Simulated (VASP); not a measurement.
A run of VASP 6.6.1 is set up as follows.

Contents of INCAR:

```
ALGO = Normal ; EDIFF = 1E-6
ENCUT = 500 ; GGA_COMPAT = False
ISIF = 2 ; ISMEAR = -1
ISPIN = 2 ; LASPH = True
LCHARG = True ; LELF = True
LMAXMIX = 4 ; LORBIT = 11
LREAL = False ; LVHAR = True
LWAVE = False ; MAGMOM = 2 0
NBANDS = 24 ; NELM = 200
PREC = Accurate ; SIGMA = 0.1
```

The input KPOINTS:

```
k-points
0
Gamma
  6 6 6
```

File POSCAR:

```
VRu
1.0
    2.9900000000      0.0000000000      0.0000000000
    0.0000000000      2.9900000000      0.0000000000
    0.0000000000      0.0000000000      2.9900000000
V Ru
1 1
Direct
    0.5000000000      0.5000000000      0.5000000000
    0.0000000000      0.0000000000      0.0000000000
```

Potentials or basis: VASP PAW LDA potentials, release 64 (V_sv, Ru_pv).

Launch:

```bash
$ cat potpaw_LDA.64/V_sv/POTCAR potpaw_LDA.64/Ru_pv/POTCAR > POTCAR
$ mpirun -np 1 vasp_std > vasp.out
```

(1) Predict the net moment.

(2) Estimate the pressure.

Results:

(1) 0.00 μB per cell.

(2) -10.3 GPa.

Caveat: the cell stands under tension; an empty level that is flat over the whole mesh marks a ghost state of the potentials, not a band.

Run time: the LDA single point behind this (2 atoms in its input) took 11 s of wall time on one MPI rank of Intel Xeon 6975P-C (Granite Rapids). The machine was shared with other jobs, which can slow a run.
